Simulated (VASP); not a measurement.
## Lattice of MnAs across functionals and dispersion corrections

How close do the usual functionals, with and without dispersion, come to the cell of MnAs? The levels: PBE, LDA, r2SCAN and PBE + D3(BJ). LASPH is on for some levels and off for others; the table marks which. The start is a cell from a database of measured crystal structures.

Program: VASP 6.6.1. Level of theory: PBE, spin-polarised from a ferromagnetic start; plane waves and PAW (As, Mn_pv), in the first sound run; inputs show where later runs differ. Results are calculated unless marked as measured.

**Measured values to reproduce.**

“Local Symmetry Deviation from the Average Structure of MnAs Revealed by Pair Distribution Function” (2024, pmc:11337163) reports for MnAs, hexagonal NiAs-type (alpha), by synchrotron powder XRD, Rietveld (phase-pure powder from solid-state synthesis, 298 K): lattice constant a (a of hexagonal cell) 3.72132 ± 3e-05 Å [room-temperature average structure; PDF shows local orthorhombic distortion]; lattice constant c (c of hexagonal cell) 5.70548 ± 2e-05 Å [room-temperature average structure; PDF shows local orthorhombic distortion].

The database entry behind the starting cell differs from later determinations by our own check (0.1 to 0.3 % short, probably kX units), so it need not match the best structure at ambient conditions.

### 1. Set-up

Before any relaxation, the start is as follows. Symmetry: P6_3/mmc, No. 194, hexagonal system. Conventional cell: a = 3.710 Å, b = 3.710 Å, c = 5.691 Å, α = 90.00°, β = 90.00°, γ = 120.00°. Nearest to As lie 6 Mn at 2.57 Å. Mn has 6 As at 2.57 Å and 2 Mn at 2.85 Å nearest. Farther neighbours are not listed.

Structure file:

```xyz
4
Lattice="3.7100 0.0000 0.0000 -1.8550 3.2130 0.0000 0.0000 0.0000 5.6910" Properties=species:S:1:pos:R:3 pbc="T T T"
As    1.8550    1.0710    4.2683
As    0.0000    2.1420    1.4227
Mn    0.0000    0.0000    2.8455
Mn    0.0000    0.0000    0.0000
```

### 2. Relaxation with PBE

Properties are meant for the cell that this level of theory prefers, so cell and atoms are relaxed first (ISIF = 3) until forces and stress are small; EDIFFG sets the threshold. PBE, the usual starting point, adds the gradient of the density.

The input, INCAR:

```
SYSTEM = MnAs
PREC = Accurate
ENCUT = 520
EDIFF = 1E-06
NELM = 100
ISMEAR = -1
SIGMA = 0.05
LREAL = .FALSE.
ALGO = Normal
GGA = PE
NBANDS = 26
ISPIN = 2
MAGMOM = 0 0 4 4
LMAXMIX = 4
LORBIT = 11
LWAVE = .FALSE.
LCHARG = .FALSE.
KPAR = 2
IBRION = 2
NSW = 60
ISIF = 3
EDIFFG = -0.01
```

The input, POSCAR:

```
MnAs
1.0
    3.7100000000      0.0000000000      0.0000000000
   -1.8550000000      3.2129542480      0.0000000000
    0.0000000000      0.0000000000      5.6910000000
As Mn
2 2
Direct
    0.6666666667      0.3333333333      0.7500000000
    0.3333333333      0.6666666667      0.2500000000
    0.0000000000      0.0000000000      0.5000000000
    0.0000000000      0.0000000000      0.0000000000
```

The input, KPOINTS:

```
Automatic mesh
0
Gamma
8 8 5
0 0 0
```

The projector-augmented-wave data sets are As and Mn_pv (PBE family, release 64).

Started as:

```
> mpirun -np 2 vasp_std
```

Output:

```text
[banner, memory and clock lines left out]
running    2 mpi-ranks, on    1 nodes
 distrk:  each k-point on    1 cores,    2 groups
 distr:  one band on    1 cores,    1 groups

 POSCAR found type information on POSCAR AsMn
 POSCAR found :  2 types and       4 ions
 LDA part: xc-table for (Slater+PW92), standard interpolation
 POSCAR, INCAR and KPOINTS ok, starting setup
 FFT: planning ... GRIDC
 FFT: planning ... GRID_SOFT
 FFT: planning ... GRID
 WAVECAR not read
 entering main loop
       N       E                     dE             d eps       ncg     rms          rms(c)
DAV:   1     0.342751937679E+03    0.34275E+03   -0.20005E+04  3280   0.150E+03
DAV:   2    -0.100674311452E+02   -0.35282E+03   -0.33934E+03  3156   0.416E+02
DAV:   3    -0.303235326645E+02   -0.20256E+02   -0.19671E+02  3618   0.106E+02
DAV:   4    -0.307983079485E+02   -0.47478E+00   -0.47144E+00  3488   0.151E+01
DAV:   5    -0.308045957576E+02   -0.62878E-02   -0.62860E-02  3530   0.206E+00    0.177E+01
DAV:   6    -0.313977584897E+02   -0.59316E+00   -0.33729E+01  3296   0.598E+01    0.206E+01
DAV:   7    -0.281303312663E+02    0.32674E+01   -0.14169E+01  3232   0.424E+01    0.562E+00
DAV:   8    -0.282226256656E+02   -0.92294E-01   -0.96263E-01  3326   0.571E+00    0.295E+00
DAV:   9    -0.282126224459E+02    0.10003E-01   -0.15728E-01  3402   0.338E+00    0.135E+00
DAV:  10    -0.282144099749E+02   -0.17875E-02   -0.19972E-02  3310   0.999E-01    0.642E-01
DAV:  11    -0.282164471265E+02   -0.20372E-02   -0.71645E-03  3384   0.712E-01    0.158E-01
DAV:  12    -0.282165491926E+02   -0.10207E-03   -0.74440E-04  3552   0.208E-01    0.449E-02
DAV:  13    -0.282165544536E+02   -0.52610E-05   -0.45088E-05  3272   0.475E-02    0.232E-02
DAV:  14    -0.282165577414E+02   -0.32879E-05   -0.12230E-05  3448   0.234E-02    0.742E-03
DAV:  15    -0.282165572186E+02    0.52285E-06   -0.14081E-06  2252   0.963E-03
   1 F= -.28216557E+02 E0= -.28205620E+02  d E =-.282166E+02  mag=     6.2736
 curvature:   0.00 expect dE= 0.000E+00 dE for cont linesearch  0.000E+00
 trial: gam= 0.00000 g(F)=  0.819E-48 g(S)=  0.816E-01 ort = 0.000E+00 (trialstep = 0.100E+01)
 search vector abs. value=  0.816E-01
 bond charge predicted
       N       E                     dE             d eps       ncg     rms          rms(c)
DAV:   1    -0.301995000505E+02   -0.19829E+01   -0.24808E+01  3254   0.572E+01    0.135E+01
DAV:   2    -0.300269417285E+02    0.17256E+00   -0.17508E+01  3282   0.474E+01    0.144E+01
DAV:   3    -0.283003664584E+02    0.17266E+01   -0.55283E+00  3252   0.282E+01    0.318E+00
DAV:   4    -0.282832324847E+02    0.17134E-01   -0.45879E-01  3208   0.357E+00    0.145E+00
DAV:   5    -0.282652506814E+02    0.17982E-01   -0.83807E-02  3406   0.277E+00    0.490E-01
DAV:   6    -0.282645980176E+02    0.65266E-03   -0.73131E-03  3318   0.917E-01    0.277E-01
DAV:   7    -0.282644027332E+02    0.19528E-03   -0.83656E-04  3390   0.242E-01    0.912E-02
DAV:   8    -0.282644040779E+02   -0.13446E-05   -0.12942E-04  3428   0.845E-02    0.322E-02
DAV:   9    -0.282644113826E+02   -0.73047E-05   -0.13022E-05  3250   0.289E-02    0.150E-02
DAV:  10    -0.282644111017E+02    0.28087E-06   -0.23135E-06  2492   0.113E-02
   2 F= -.28264411E+02 E0= -.28251587E+02  d E =-.478539E-01  mag=     5.7445
[... from here on, the cycles between the ionic steps are left out ...]
   3 F= -.28266394E+02 E0= -.28254556E+02  d E =-.498368E-01  mag=     5.5769
   4 F= -.28266738E+02 E0= -.28254604E+02  d E =-.501807E-01  mag=     5.6303
   5 F= -.28266772E+02 E0= -.28254708E+02  d E =-.502147E-01  mag=     5.6194
   6 F= -.28266753E+02 E0= -.28254756E+02  d E =-.501955E-01  mag=     5.6081
   7 F= -.28266853E+02 E0= -.28254761E+02  d E =-.100565E-03  mag=     5.6285
   8 F= -.28266871E+02 E0= -.28254736E+02  d E =-.118191E-03  mag=     5.6390
   9 F= -.28266873E+02 E0= -.28254722E+02  d E =-.119950E-03  mag=     5.6430
 curvature:  -1.04 expect dE=-0.575E-04 dE for cont linesearch -0.750E-10
 trial: gam= 0.36086 g(F)=  0.156E-48 g(S)=  0.552E-04 ort =-0.105E-06 (trialstep = 0.119E+01)
 search vector abs. value=  0.751E-04
 bond charge predicted
       N       E                     dE             d eps       ncg     rms          rms(c)
DAV:   1    -0.282672575822E+02   -0.38518E-03   -0.11081E-02  3246   0.790E-01    0.145E-01
DAV:   2    -0.282669745235E+02    0.28306E-03   -0.42268E-04  3390   0.209E-01    0.734E-02
DAV:   3    -0.282669311888E+02    0.43335E-04   -0.13923E-04  3638   0.101E-01    0.539E-02
DAV:   4    -0.282669158320E+02    0.15357E-04   -0.54563E-05  3306   0.834E-02    0.150E-02
DAV:   5    -0.282669138882E+02    0.19437E-05   -0.35194E-06  2670   0.186E-02    0.691E-03
DAV:   6    -0.282669151935E+02   -0.13052E-05   -0.53340E-07  1602   0.741E-03    0.238E-03
DAV:   7    -0.282669163273E+02   -0.11338E-05   -0.14355E-07  1578   0.359E-03    0.106E-03
DAV:   8    -0.282669163622E+02   -0.34926E-07   -0.47033E-08  1572   0.239E-03
  10 F= -.28266916E+02 E0= -.28254788E+02  d E =-.437026E-04  mag=     5.6442
 trial-energy change:   -0.000044  1 .order   -0.000043   -0.000065   -0.000021
 step:   1.7575(harm=  1.7575)  dis= 0.00000  next Energy=   -28.266921 (dE=-0.485E-04)
 reached required accuracy - stopping structural energy minimisation
```

Wall time 2 min (2 MPI ranks of Intel Xeon 6975P-C (Granite Rapids), shared host); peak memory 0.49 GiB.

Lines that name or quote the potential files are left out of all logs, and their timing lines are given in words.

OUTCAR, selected parts (step 2):

```text
ion  position               nearest neighbor table
   1  0.667  0.333  0.750-   3 2.57   4 2.57   3 2.57   4 2.57   3 2.57   4 2.57
   2  0.333  0.667  0.250-   3 2.57   4 2.57   3 2.57   4 2.57   3 2.57   4 2.57
   3  0.000  0.000  0.500-   1 2.57   2 2.57   2 2.57   1 2.57   1 2.57   2 2.57   4 2.85   4 2.85

  LATTYP: Found a hexagonal cell.
 ALAT       =     3.7100000000
 C/A-ratio  =     1.5339622642

 Subroutine GETGRP returns: Found 24 space group operations
 (whereof 12 operations were pure point group operations)

The static configuration has the point symmetry D_3d.
 The point group associated with its full space group is D_6h.

 Found     30 irreducible k-points:

   k-points           NKPTS =     30   k-points in BZ     NKDIM =     30   number of bands    NBANDS=     26

   dimension x,y,z NGX =    28 NGY =   28 NGZ =   42
   dimension x,y,z NGXF=    56 NGYF=   56 NGZF=   84

   ENCUT  =  520.0 eV  38.22 Ry    6.18 a.u.   6.90  6.90 10.58*2*pi/ulx,y,z

   NELECT =      36.0000    total number of electrons

 k-points in reciprocal lattice and weights: Automatic mesh
   0.00000000  0.00000000  0.00000000       0.003
   0.12500000  0.00000000  0.00000000       0.019
   0.25000000  0.00000000  0.00000000       0.019
   0.37500000  0.00000000  0.00000000       0.019
   0.50000000  0.00000000  0.00000000       0.009
   0.12500000  0.12500000  0.00000000       0.019
   0.25000000  0.12500000  0.00000000       0.038
   0.37500000  0.12500000  0.00000000       0.038
   0.25000000  0.25000000  0.00000000       0.019
[...]
0.25000000  0.25000000  0.40000000       0.038
   0.37500000  0.25000000  0.40000000       0.038

 average (electrostatic) potential at core
       1 -47.4743       2 -47.4743       3 -67.4569       4 -67.4569

 E-fermi :   7.4767

 spin component 1
 k-point     1 :       0.0000    0.0000    0.0000
  band No.  band energies     occupation
    ...
     15       4.8495      1.00000
     16       4.8495      1.00000
     17       5.8722      1.00000
     18       5.8722      1.00000
     19       7.4252      0.73689
     20       8.0571      0.00001
     21       8.0571      0.00001
     22       9.2670      0.00000
     23      10.6315      0.00000
     24      10.6315      0.00000
    ...

 k-point     2 :       0.1250    0.0000    0.0000
  band No.  band energies     occupation
    ...
     16       4.9260      1.00000
     17       5.7984      1.00000
     18       5.8655      1.00000
     19       7.0751      0.99968
     20       7.3735      0.88742
     21       7.7419      0.00494
     22       9.4747      0.00000
     23       9.5143      0.00000
     24      10.5974      0.00000
     25      12.5078      0.00000
    ...

 k-point     3 :       0.2500    0.0000    0.0000
  band No.  band energies     occupation
    ...
     17       5.6809      1.00000
     18       5.8497      1.00000
     19       6.0294      1.00000
     20       6.9432      0.99998
     21       7.1638      0.99809
     22       8.2719      0.00000
     23       9.6903      0.00000
     24      10.7305      0.00000
     25      12.5222      0.00000
     26      14.0648      0.00000

 k-point     4 :       0.3750    0.0000    0.0000
  band No.  band energies     occupation
    ...
     18       5.6235      1.00000
     19       5.8346      1.00000
     20       6.0239      1.00000
     21       6.6043      1.00000
     22       7.4751      0.50805
     23       9.2009      0.00000
     24      10.9349      0.00000
     25      12.3470      0.00000
     26      13.1507      0.00000

 k-point     5 :       0.5000    0.0000    0.0000
  band No.  band energies     occupation
    ...
     18       5.4744      1.00000
     19       5.5618      1.00000
     20       5.8289      1.00000
     21       6.0527      1.00000
     22       7.2493      0.98952
     23       8.9171      0.00000
     24      11.0209      0.00000
     25      12.4926      0.00000
     26      12.5233      0.00000

 k-point     6 :       0.1250    0.1250    0.0000
  band No.  band energies     occupation
    ...
     17       5.7157      1.00000
     18       5.8485      1.00000
     19       6.1766      1.00000
     20       7.0292      0.99987
     21       7.2589      0.98734
     22       9.4028      0.00000
     23       9.6498      0.00000
     24       9.7141      0.00000
     25      13.7034      0.00000
     26      14.1368      0.00000

  Total       -0.0040601     -0.0040601     -0.0252530      0.0000000      0.0000000      0.0000000
  in kB       -0.1020314     -0.1020314     -0.6346188      0.0000000      0.0000000      0.0000000
  external PRESSURE =      -0.2795605 kB  Pullay stress =       0.0000000 kB

  energy-cutoff  :      520.00
  volume of cell :       63.75
      direct lattice vectors                 reciprocal lattice vectors
     3.658951754 -0.000000000 -0.000000000     0.273302319  0.157791168  0.000000000
    -1.829475877  3.168745170 -0.000000000     0.000000000  0.315582335  0.000000000
     0.000000000  0.000000000  5.498789654     0.000000000  0.000000000  0.181858202

 POSITION                                       TOTAL-FORCE (eV/Angst)
 -----------------------------------------------------------------------------------
      1.82948      1.05625      4.12409        -0.000000     -0.000000      0.000000
     -0.00000      2.11250      1.37470         0.000000      0.000000      0.000000
      0.00000     -0.00000      2.74939        -0.000000     -0.000000      0.000000
      0.00000     -0.00000     -0.00000        -0.000000     -0.000000      0.000000
 -----------------------------------------------------------------------------------
    total drift:                               -0.000000      0.000000     -0.000000

  FREE ENERGIE OF THE ION-ELECTRON SYSTEM (eV)
  ---------------------------------------------------
  free  energy   TOTEN  =       -28.2669163622 eV

  energy  without entropy=      -28.2426605432  energy(sigma->0) =      -28.25478845

 reached required accuracy - stopping structural energy minimisation

 total charge
# of ion       s       p       d       tot
------------------------------------------
    1        1.218   1.533   0.061   2.812
    2        1.218   1.533   0.061   2.812
    3        0.293   6.266   5.116  11.675
    4        0.293   6.266   5.116  11.675
--------------------------------------------------
tot          3.021  15.598  10.354  28.974

 magnetization (x)
# of ion       s       p       d       tot
------------------------------------------
    1        0.002  -0.129   0.007  -0.120
    2        0.002  -0.129   0.007  -0.120
    3        0.032   0.023   2.841   2.896
    4        0.032   0.023   2.841   2.896
--------------------------------------------------
tot          0.069  -0.211   5.695   5.552

[... 6 further parts left out ...]
```

CONTCAR:

```
MnAs
   1.00000000000000
     3.6589517537471754   -0.0000000000000000   -0.0000000000000000
    -1.8294758768735877    3.1687451699280795   -0.0000000000000000
     0.0000000000000000    0.0000000000000000    5.4987896543520991
  As              Mn
     2     2
Direct
     0.6666666667000030    0.3333333332999970    0.7500000000000000
     0.3333333332999970    0.6666666667000030    0.2500000000000000
     0.0000000000000000    0.0000000000000000    0.5000000000000000
     0.0000000000000000    0.0000000000000000    0.0000000000000000
```

The magnetic state follows from one typed start and may not be the lowest. The k-mesh is coarse for a metal. LASPH is off, so gradient terms of the non-spherical density inside the spheres are left out; for open d or f shells this can shift gaps and moments. The run keeps the 24 symmetry operations of its start, so it cannot find a distortion of lower symmetry.

Relaxation path:

```csv
step,energy less that of the first step (eV),largest force (eV/Å),pressure (GPa),volume (Å³)
1,0.0000,0.0000,-3.32,67.84
2,-0.0479,0.0000,-0.69,64.44
3,-0.0498,0.0000,0.49,63.32
4,-0.0502,0.0000,-0.05,63.72
5,-0.0502,0.0000,0.04,63.64
6,-0.0502,0.0000,0.13,63.56
7,-0.0503,0.0000,0.00,63.68
8,-0.0503,0.0000,-0.04,63.74
9,-0.0503,0.0000,-0.06,63.77
10,-0.0504,0.0000,-0.03,63.75
```

```csv
"conventional cell, symmetrised",before,after,change
a (Å),3.710,3.659,-1.4 %
b (Å),3.710,3.659,-1.4 %
c (Å),5.691,5.499,-3.4 %
volume (Å³/atom),16.96,15.94,-6.0 %
```

Final coordinates:

```xyz
4
Lattice="3.6590 0.0000 0.0000 -1.8295 3.1687 0.0000 0.0000 0.0000 5.4988" Properties=species:S:1:pos:R:3 pbc="T T T"
As    1.8295    1.0562    4.1241
As    0.0000    2.1125    1.3747
Mn    0.0000    0.0000    2.7494
Mn    0.0000    0.0000    0.0000
```

Numbers from this step:

```
electrons                                         : 36
bands                                             : 26
irreducible k-points                              : 30
symmetry operations                               : 24
free energy (TOTEN)                               : -28.27 eV
energy at zero smearing                           : -28.25 eV
Fermi energy                                      : 7.477 eV
pressure                                          : -0.02796 GPa
moment of the cell, from the last line of the log : 5.644 μB
metallic                                          : yes
SCF cycles over all ionic steps                   : 79
```

Spin moment in the PAW sphere by atom:

```csv
atom,spin moment in the PAW sphere (μB)
As1,-0.12
As2,-0.12
Mn3,2.90
Mn4,2.90
```

It ends with forces that vanish by symmetry and a pressure of -0.03 GPa. The volume lies -6.0 % from that of the database's start, which holds the thermal and zero-point expansion of its experiment. The conventional cell has a = 3.659 and c = 5.499 Å. Against its usual tendency, PBE gives a cell smaller than the listed one. The largest moment is 2.90 μB.

(Continued in part 2 of 3.)

[Lines on the potential files, build, host, timing and source positions are cut from VASP's logs without a mark.]

[Logs are printed without paths, hosts, clocks, repeated set-up lines and the standing remarks that a program may print on its own settings, such as how far it seeks lower states.]

[Hosts, paths, dates, database ids (printed as entryN), source tags and the programs' standing remarks are cut or masked in the printed files.]

[A measured line is paired with the nearest computed mode of its activity, which favours agreement.]

[In band tables of VASP the shares of atoms and orbitals are scaled to a sum of 1 inside the atoms' spheres.]
